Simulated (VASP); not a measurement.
# LuPd (Pm-3m) in VASP: further runs

The runs below take LuPd through single point, with LDA.

All numbers are computed with VASP 6.6.1; they aren't measurements. Logs are shortened: lines on timing, memory, paths and dates and some standing lists are left out, and cuts for length are marked.

### 1 The cell of the first run

Symmetry: Pm-3m, No. 221, cubic system. The conventional cell has a = 3.297 Å, b = 3.297 Å, c = 3.297 Å, α = 90.00°, β = 90.00°, γ = 90.00°. Lu (site symmetry m-3m) has 8 Pd at 2.86 Å and 6 Lu at 3.30 Å within 3.8 Å. Pd (site symmetry m-3m) has 8 Lu at 2.86 Å and 6 Pd at 3.30 Å within 3.8 Å.

### 2 Single point, LDA

File INCAR:

```
SYSTEM = LuPd
ALGO = Normal
EDIFF = 1E-6
ENCUT = 520
GGA = CA
ISIF = 2
ISMEAR = -1
LASPH = .TRUE.
LCHARG = .TRUE.
LELF = .TRUE.
LREAL = .FALSE.
LVHAR = .TRUE.
LWAVE = .FALSE.
NBANDS = 24
NELM = 60
PREC = Accurate
SIGMA = 0.1
```

File KPOINTS:

```
k-points
0
G
  6 6 6
  0 0 0
```

File POSCAR:

```
LuPd
1.0
    3.2973073840      0.0000000000      0.0000000000
    0.0000000000      3.2973073840      0.0000000000
    0.0000000000      0.0000000000      3.2973073840
Lu Pd
1 1
Direct
    0.0000000000      0.0000000000      0.0000000000
    0.5000000000      0.5000000000      0.5000000000
```

Potentials or basis: VASP PAW PBE potentials, release 64 (Lu, Pd).

Started as:

```sh
> cat potpaw_PBE.64/Lu/POTCAR potpaw_PBE.64/Pd/POTCAR > POTCAR
> mpirun -np 1 vasp_std > vasp.out
```

OUTCAR:

```text
SYSTEM = LuPd
   EDIFF = 1E-6
   ENCUT = 520
   GGA = CA
   ISIF = 2
   ISMEAR = -1
   LASPH = .TRUE.
   LREAL = .FALSE.
   NELM = 60
   PREC = Accurate

 ion  position               nearest neighbor table
   1  0.000  0.000  0.000-   2 2.86   2 2.86   2 2.86   2 2.86   2 2.86   2 2.86   2 2.86   2 2.86

   2  0.500  0.500  0.500-   1 2.86   1 2.86   1 2.86   1 2.86   1 2.86   1 2.86   1 2.86   1 2.86

  LATTYP: Found a simple cubic cell.
 ALAT       =     3.2973073840

  Lattice vectors:

 A1 = (   3.2973073840,   0.0000000000,   0.0000000000)
 A2 = (   0.0000000000,   3.2973073840,   0.0000000000)
 A3 = (   0.0000000000,   0.0000000000,   3.2973073840)

Analysis of symmetry for initial positions (statically):
=====================================================================
 Subroutine PRICEL returns:
 Original cell was already a primitive cell.

 Routine SETGRP: Setting up the symmetry group for a
 simple cubic supercell.

 Subroutine GETGRP returns: Found 48 space group operations
 (whereof 48 operations were pure point group operations)
 out of a pool of 48 trial point group operations.

The static configuration has the point symmetry O_h .

Analysis of symmetry for dynamics (positions and initial velocities):
=====================================================================
 Subroutine PRICEL returns:
 Original cell was already a primitive cell.

 Routine SETGRP: Setting up the symmetry group for a
 simple cubic supercell.

 Subroutine GETGRP returns: Found 48 space group operations
 (whereof 48 operations were pure point group operations)
 out of a pool of 48 trial point group operations.

The dynamic configuration has the point symmetry O_h .

 Subroutine INISYM returns: Found 48 space group operations
 (whereof 48 operations are pure point group operations),
 and found     1 'primitive' translations

----------------------------------------------------------------------------------------

                                     Primitive cell

  volume of cell :      35.8491

  direct lattice vectors                    reciprocal lattice vectors
     3.297307384  0.000000000  0.000000000     0.303277761  0.000000000  0.000000000
     0.000000000  3.297307384  0.000000000     0.000000000  0.303277761  0.000000000
[... 74 lines left out ...]
   ISPIN  =      1    spin polarized calculation?
   LNONCOLLINEAR =      F non collinear calculations
   LSORBIT =      F    spin-orbit coupling
   LASPH  =      T    aspherical Exc in radial PAW
   ENCUT  =  520.0 eV  38.22 Ry    6.18 a.u.   6.13  6.13  6.13*2*pi/ulx,y,z
   NELM   =     60;   NELMIN=  2; NELMDL= -5     # of ELM steps
   EDIFF  = 0.1E-05   stopping-criterion for ELM
   LREAL  =      F    real-space projection
   EDIFFG = 0.1E-04   stopping-criterion for IOM
   NSW    =      0    number of steps for IOM
   IBRION =     -1    ionic relax: 0-MD 1-quasi-New 2-CG
   NFREE  =      0    steps in history (QN), initial steepest desc. (CG)
   ISIF   =      2    stress and relaxation
   ISYM   =      2    0-nonsym 1-usesym 2-fastsym
   POTIM  = 0.5000    time-step for ionic-motion
   TEBEG  =    0.0;   TEEND  =   0.0 temperature during run
   PSTRESS=    0.0 pullay stress
   NELECT =      35.0000    total number of electrons
   NUPDOWN=      -1.0000    fix difference up-down
   EMIN   =  10.00;   EMAX   =-10.00  energy-range for DOS
   EFERMI =   0.00;   METHOD = LEGACY
   ISMEAR =    -1;   SIGMA  =   0.10  broadening in eV -4-tet -1-fermi 0-gaus
   EFERMI_NEDOS =   21; number of points for ismear=-14 and -15
   IALGO  =     38    algorithm
   IMIX   =      4    mixing-type and parameters
     AMIX     =   0.40;   BMIX     =  1.00
     AMIX_MAG =   1.60;   BMIX_MAG =  1.00
  volume/ion in A,a.u.               =      17.92       120.96
  Fermi-wavevector in a.u.,A,eV,Ry     =   1.624070  3.069047 35.886772  2.637603
  Thomas-Fermi vector in A             =   2.717417
   LORBIT       =      0    0 simple, 1 ext, 2 COOP (PROOUT), +10 PAW based schemes
   GGA     = CA    functional components
   LHFCALC =     F    Hartree Fock is set to
   AEXX    =    0.0000 exact exchange contribution
   IVDW    =     0    specifies the selected vdW correction
   LEPSILON=     F    determine dielectric tensor
   LRPA    =     F    only Hartree local field effects (RPA)
 non-spin polarized calculation
  energy-cutoff  :      520.00
  volume of cell :       35.85
 maximum number of plane-waves:       992
 NGX is ok and might be reduce to    28
   NGX = 13   NGY = 13   NGZ = 13

 number of electron      34.9999989 magnetization

 Free energy of the ion-electron system (eV)
  ---------------------------------------------------
  ext. energy  EPLUGINS =         0.00000000
  ---------------------------------------------------
  free energy    TOTEN  =       -13.55943174 eV

  energy without entropy =      -13.52936602  energy(sigma->0) =      -13.54439888

 E-fermi :   6.7164     XC(G=0): -13.0373

 val. band max:        6.6214297754   @ k =   0.5000   0.0000   0.0000
 cond. band min:       6.8033970014   @ k =   0.5000   0.5000   0.1667
 fundamental gap:      0.1819672260
 Fermi energy:         6.7164421158

 k-point     1 :       0.0000    0.0000    0.0000
  band No.  band energies     occupation
      1     -49.2556      2.00000
      2     -19.9907      2.00000
      3     -19.9907      2.00000
      4     -19.9907      2.00000
      5      -1.0897      2.00000
      6       1.2831      2.00000
[... 529 lines left out ...]
     23      15.2662      0.00000
     24      15.2662      0.00000

------------------------ aborting loop because EDIFF is reached ----------------------------------------

  FORCE on cell =-STRESS in cart. coord.  units (eV):
  Direction    XX          YY          ZZ          XY          YZ          ZX
  --------------------------------------------------------------------------------------
  -------------------------------------------------------------------------------------
  Total        1.4931358      1.4931358      1.4931358      0.0000000      0.0000000      0.0000000
  in kB       66.7316067     66.7316067     66.7316067      0.0000000      0.0000000      0.0000000
  external PRESSURE =      66.7316067 kB  Pullay stress =       0.0000000 kB

 VOLUME and BASIS-vectors are now :
 -----------------------------------------------------------------------------
  energy-cutoff  :      520.00
  volume of cell :       35.85
      direct lattice vectors                 reciprocal lattice vectors
     3.297307384  0.000000000  0.000000000     0.303277761  0.000000000  0.000000000
     0.000000000  3.297307384  0.000000000     0.000000000  0.303277761  0.000000000
     0.000000000  0.000000000  3.297307384     0.000000000  0.000000000  0.303277761

 POSITION                                       TOTAL-FORCE (eV/Angst)
 -----------------------------------------------------------------------------------
      0.00000      0.00000      0.00000         0.000000      0.000000      0.000000
      1.64865      1.64865      1.64865         0.000000      0.000000      0.000000
 -----------------------------------------------------------------------------------
    total drift:                               -0.000000      0.000000      0.000000

  FREE ENERGIE OF THE ION-ELECTRON SYSTEM (eV)
  ---------------------------------------------------
  free  energy   TOTEN  =       -13.5594317360 eV

  energy  without entropy=      -13.5293660228  energy(sigma->0) =      -13.54439888
```

stdout:

```text
POSCAR found type information on POSCAR LuPd
 POSCAR found :  2 types and       2 ions
 scaLAPACK will be used
 -----------------------------------------------------------------------------
|                                                                             |
|                                                                             |
|     You enforced a specific xc type in the INCAR file but a different       |
|     I HOPE YOU KNOW WHAT YOU ARE DOING!                                     |
|                                                                             |
 -----------------------------------------------------------------------------

 LDA part: xc-table for (Slater(with rela. corr.)+CA(PZ))
 , standard interpolation
 POSCAR, INCAR and KPOINTS ok, starting setup
 FFT: planning ... GRIDC
 FFT: planning ... GRID_SOFT
 FFT: planning ... GRID
 WAVECAR not read
 entering main loop
```

Wall time 30 s (1 thread of Intel Xeon 8259CL, shared host); peak memory 0.16 GiB.

What came out:

| Property | Result |
| --- | --- |
| Free energy | -13.5594 eV |
| Pressure | 6.7 GPa |
| Band gap on the k mesh | zero (an odd number of electrons rules out a gap without spin polarisation) |

Caveat: the cell stands under pressure; the PAW data sets were made with another functional, which shifts forces and pressure a little; spin-orbit coupling is left out, which moves the levels of the heavy elements.

### 3 Single point, LDA

This run uses another cell than the first one, of 17.69 Å³/atom.

File INCAR:

```
  PREC = Accurate
  ENCUT = 520
  EDIFF = 1E-6
  ISMEAR = -1
  SIGMA = 0.1
  LREAL = False
  LASPH = True
  NELM = 100
  ALGO = Normal
  ISIF = 2
  LWAVE = False
  LCHARG = False
  GGA = CA
  NBANDS = 24
```

File KPOINTS:

```
regular mesh
0
Gamma
  6 6 6
```

File POSCAR:

```
LuPd
1.0
    3.2828053547      0.0000000000      0.0000000000
    0.0000000000      3.2828053547      0.0000000000
    0.0000000000      0.0000000000      3.2828053547
Lu Pd
1 1
Direct
    0.0000000000      0.0000000000      0.0000000000
    0.5000000000      0.5000000000      0.5000000000
```

Potentials or basis: VASP PAW PBE potentials, release 64 (Lu, Pd).

Started as:

```sh
> cat potpaw_PBE.64/Lu/POTCAR potpaw_PBE.64/Pd/POTCAR > POTCAR
> mpirun -np 1 vasp_std > vasp.out
```

It took 19 s on 1 thread of Intel Xeon 8259CL, shared host; peak memory 0.15 GiB.

Results (log left out):

```yaml
Free_energy: -13.5361 eV
Pressure: 8.7 GPa
Band_gap_on_the_k_mesh: zero (an odd number of electrons rules out a gap without spin polarisation)
```

Levels at points of the mesh, in eV from the Fermi level:
```
           k point  band 14  band 15  band 16  band 17  band 18  band 19  band 20  band 21
(0.00, 0.00, 0.00)    -5.00    -3.49    -3.49    -3.49     1.51     1.51     6.19     6.19
(0.50, 0.00, 0.00)    -4.14    -3.51    -3.51    -3.04    -0.97    -0.13     2.03     2.03
(0.50, 0.50, 0.00)    -4.36    -4.36    -2.54    -1.09     0.99     0.99     2.12     5.25
(0.50, 0.50, 0.50)    -4.27    -2.50    -2.50    -1.79    -1.79    -1.79     4.75     7.53
```

Caveat: the cell stands under pressure; the PAW data sets were made with another functional, which shifts forces and pressure a little; spin-orbit coupling is left out, which moves the levels of the heavy elements.

### 4 Single point, LDA

This run uses another cell than the first one, of 18.44 Å³/atom.

File INCAR:

```
SYSTEM = LuPd
PREC = Accurate ; ENCUT = 520
EDIFF = 1E-7 ; ISMEAR = -1
SIGMA = 0.1 ; LREAL = .False.
LASPH = .True. ; NELM = 80
ALGO = Normal ; ISIF = 2
LWAVE = .False. ; LCHARG = .True.
GGA = CA ; LELF = .True.
LVHAR = .True. ; NBANDS = 24
```

File KPOINTS:

```
Automatic mesh
0
Gamma
  6 6 6
  0 0 0
```

File POSCAR:

```
LuPd
1.0
    3.3287960576      0.0000000000      0.0000000000
    0.0000000000      3.3287960576      0.0000000000
    0.0000000000      0.0000000000      3.3287960576
Lu Pd
1 1
Direct
    0.0000000000      0.0000000000      0.0000000000
    0.5000000000      0.5000000000      0.5000000000
```

Started as:

```sh
> cat potpaw_PBE.64/Lu/POTCAR potpaw_PBE.64/Pd/POTCAR > POTCAR
> mpirun -np 1 vasp_std > vasp.out
```

It took 33 s on 1 thread of Intel Xeon 8259CL, shared host; peak memory 0.16 GiB.

The run converged. Its results:

```yaml
Free_energy: -13.5906 eV
Pressure: 2.7 GPa
Band_gap_on_the_k_mesh: zero (an odd number of electrons rules out a gap without spin polarisation)
```

Levels at points of the mesh, in eV from the Fermi level:
| k point | band 14 | band 15 | band 16 | band 17 | band 18 | band 19 | band 20 | band 21 |
| --- | --- | --- | --- | --- | --- | --- | --- | --- |
| (0.00, 0.00, 0.00) | -5.05 | -3.35 | -3.35 | -3.35 | 1.49 | 1.49 | 5.96 | 5.96 |
| (0.50, 0.00, 0.00) | -4.04 | -3.41 | -3.41 | -2.95 | -1.02 | -0.02 | 2.03 | 2.03 |
| (0.50, 0.50, 0.00) | -4.16 | -4.16 | -2.46 | -1.07 | 0.89 | 0.89 | 2.03 | 5.05 |
| (0.50, 0.50, 0.50) | -4.13 | -2.42 | -2.42 | -1.66 | -1.66 | -1.66 | 4.51 | 7.24 |

Caveat: the PAW data sets were made with another functional, which shifts forces and pressure a little; spin-orbit coupling is left out, which moves the levels of the heavy elements.

### 5 Single point, LDA

This run uses another cell than the first one, of 18.17 Å³/atom.

File INCAR:

```
PREC = Accurate
ENCUT = 520
EDIFF = 1E-6
ISMEAR = -1
SIGMA = 0.1
LREAL = F
LASPH = T
NELM = 80
ALGO = Normal
ISIF = 2
LWAVE = F
LCHARG = F
GGA = CA
NBANDS = 24
```

File KPOINTS:

```
Automatic mesh
0
Gamma
  6 6 6
```

File POSCAR:

```
LuPd
1.0
    3.3122516320      0.0000000000      0.0000000000
    0.0000000000      3.3122516320      0.0000000000
    0.0000000000      0.0000000000      3.3122516320
Lu Pd
1 1
Direct
    0.0000000000      0.0000000000      0.0000000000
    0.5000000000      0.5000000000      0.5000000000
```

Started as:

```sh
> cat potpaw_PBE.64/Lu/POTCAR potpaw_PBE.64/Pd/POTCAR > POTCAR
> mpirun -np 1 vasp_std > vasp.out
```

Run time: 39 s. Hardware: 1 thread of Intel Xeon 8259CL, shared host; peak memory 0.16 GiB.

Results (log left out):

```yaml
Free_energy: -13.5775 eV
Pressure: 4.7 GPa
Band_gap_on_the_k_mesh: zero (an odd number of electrons rules out a gap without spin polarisation)
```

Levels at points of the mesh, in eV from the Fermi level:
| k point | band 14 | band 15 | band 16 | band 17 | band 18 | band 19 | band 20 | band 21 |
| --- | --- | --- | --- | --- | --- | --- | --- | --- |
| (0.00, 0.00, 0.00) | -5.03 | -3.40 | -3.40 | -3.40 | 1.50 | 1.50 | 6.04 | 6.04 |
| (0.50, 0.00, 0.00) | -4.08 | -3.45 | -3.45 | -2.98 | -1.00 | -0.06 | 2.03 | 2.03 |
| (0.50, 0.50, 0.00) | -4.23 | -4.23 | -2.49 | -1.08 | 0.93 | 0.93 | 2.06 | 5.12 |
| (0.50, 0.50, 0.50) | -4.18 | -2.45 | -2.45 | -1.71 | -1.71 | -1.71 | 4.60 | 7.35 |

Caveat: the cell stands under pressure; the PAW data sets were made with another functional, which shifts forces and pressure a little; spin-orbit coupling is left out, which moves the levels of the heavy elements.

### 6 Single point, LDA

This run uses another cell than the first one, of 18.73 Å³/atom.

File INCAR:

```
PREC = Accurate
ENCUT = 520
EDIFF = 1E-6
ISMEAR = -1
SIGMA = 0.1
LREAL = False
LASPH = True
NELM = 60
ALGO = Normal
ISIF = 2
LWAVE = False
LCHARG = False
GGA = CA
NBANDS = 24
```

File KPOINTS:

```
regular mesh
0
Gamma
  6 6 6
```

File POSCAR:

```
LuPd
1.0
    3.3461658832      0.0000000000      0.0000000000
    0.0000000000      3.3461658832      0.0000000000
    0.0000000000      0.0000000000      3.3461658832
Lu Pd
1 1
Direct
    0.0000000000      0.0000000000      0.0000000000
    0.5000000000      0.5000000000      0.5000000000
```

Potentials or basis: VASP PAW PBE potentials, release 64 (Lu, Pd).

Started as:

```sh
> cat potpaw_PBE.64/Lu/POTCAR potpaw_PBE.64/Pd/POTCAR > POTCAR
> mpirun -np 1 vasp_std > vasp.out
```

Wall time 31 s (1 thread of Intel Xeon 8259CL, shared host); peak memory 0.16 GiB.

Results (log left out):

```yaml
Free_energy: -13.5970 eV
Pressure: 0.6 GPa
Band_gap_on_the_k_mesh: zero (an odd number of electrons rules out a gap without spin polarisation)
```

Levels at points of the mesh, in eV from the Fermi level:
```
           k point  band 13  band 14  band 15  band 16  band 17  band 18  band 19  band 20  band 21  band 22
(0.00, 0.00, 0.00)    -5.11    -5.08    -3.30    -3.30    -3.30     1.48     1.48     5.88     5.88     5.88
(0.50, 0.00, 0.00)    -4.06    -4.01    -3.37    -3.37    -2.92    -1.04     0.02     2.03     2.03     5.13
(0.50, 0.50, 0.00)    -5.06    -4.09    -4.09    -2.43    -1.07     0.86     0.86     2.00     4.97     4.97
(0.50, 0.50, 0.50)    -4.07    -4.07    -2.39    -2.39    -1.61    -1.61    -1.61     4.43     7.14     7.14
```

Caveat: the PAW data sets were made with another functional, which shifts forces and pressure a little; spin-orbit coupling is left out, which moves the levels of the heavy elements.

### 7 The runs side by side

```csv
cell,gap on the mesh (eV),pressure (GPa)
"a = 3.297 Å, 2 atoms",none,6.7
"a = 3.283 Å, 2 atoms",none,8.7
"a = 3.329 Å, 2 atoms",none,2.7
"a = 3.312 Å, 2 atoms",none,4.7
"a = 3.346 Å, 2 atoms",none,0.6
```

Alike in all rows: task single point; level LDA; potentials or basis VASP PAW PBE potentials, release 64 (Lu, Pd); no spin polarisation; k mesh 6 × 6 × 6; cutoff (eV) 520; smearing fermi-dirac 0.1 eV.

Caveats: the PAW data sets were made with another functional, which shifts forces and pressure a little; spin-orbit coupling is left out, which moves the levels of the heavy elements; the cell stands under pressure (at least some runs).

Total energies depend on the potentials used, so only differences within one code and one set of settings carry meaning.
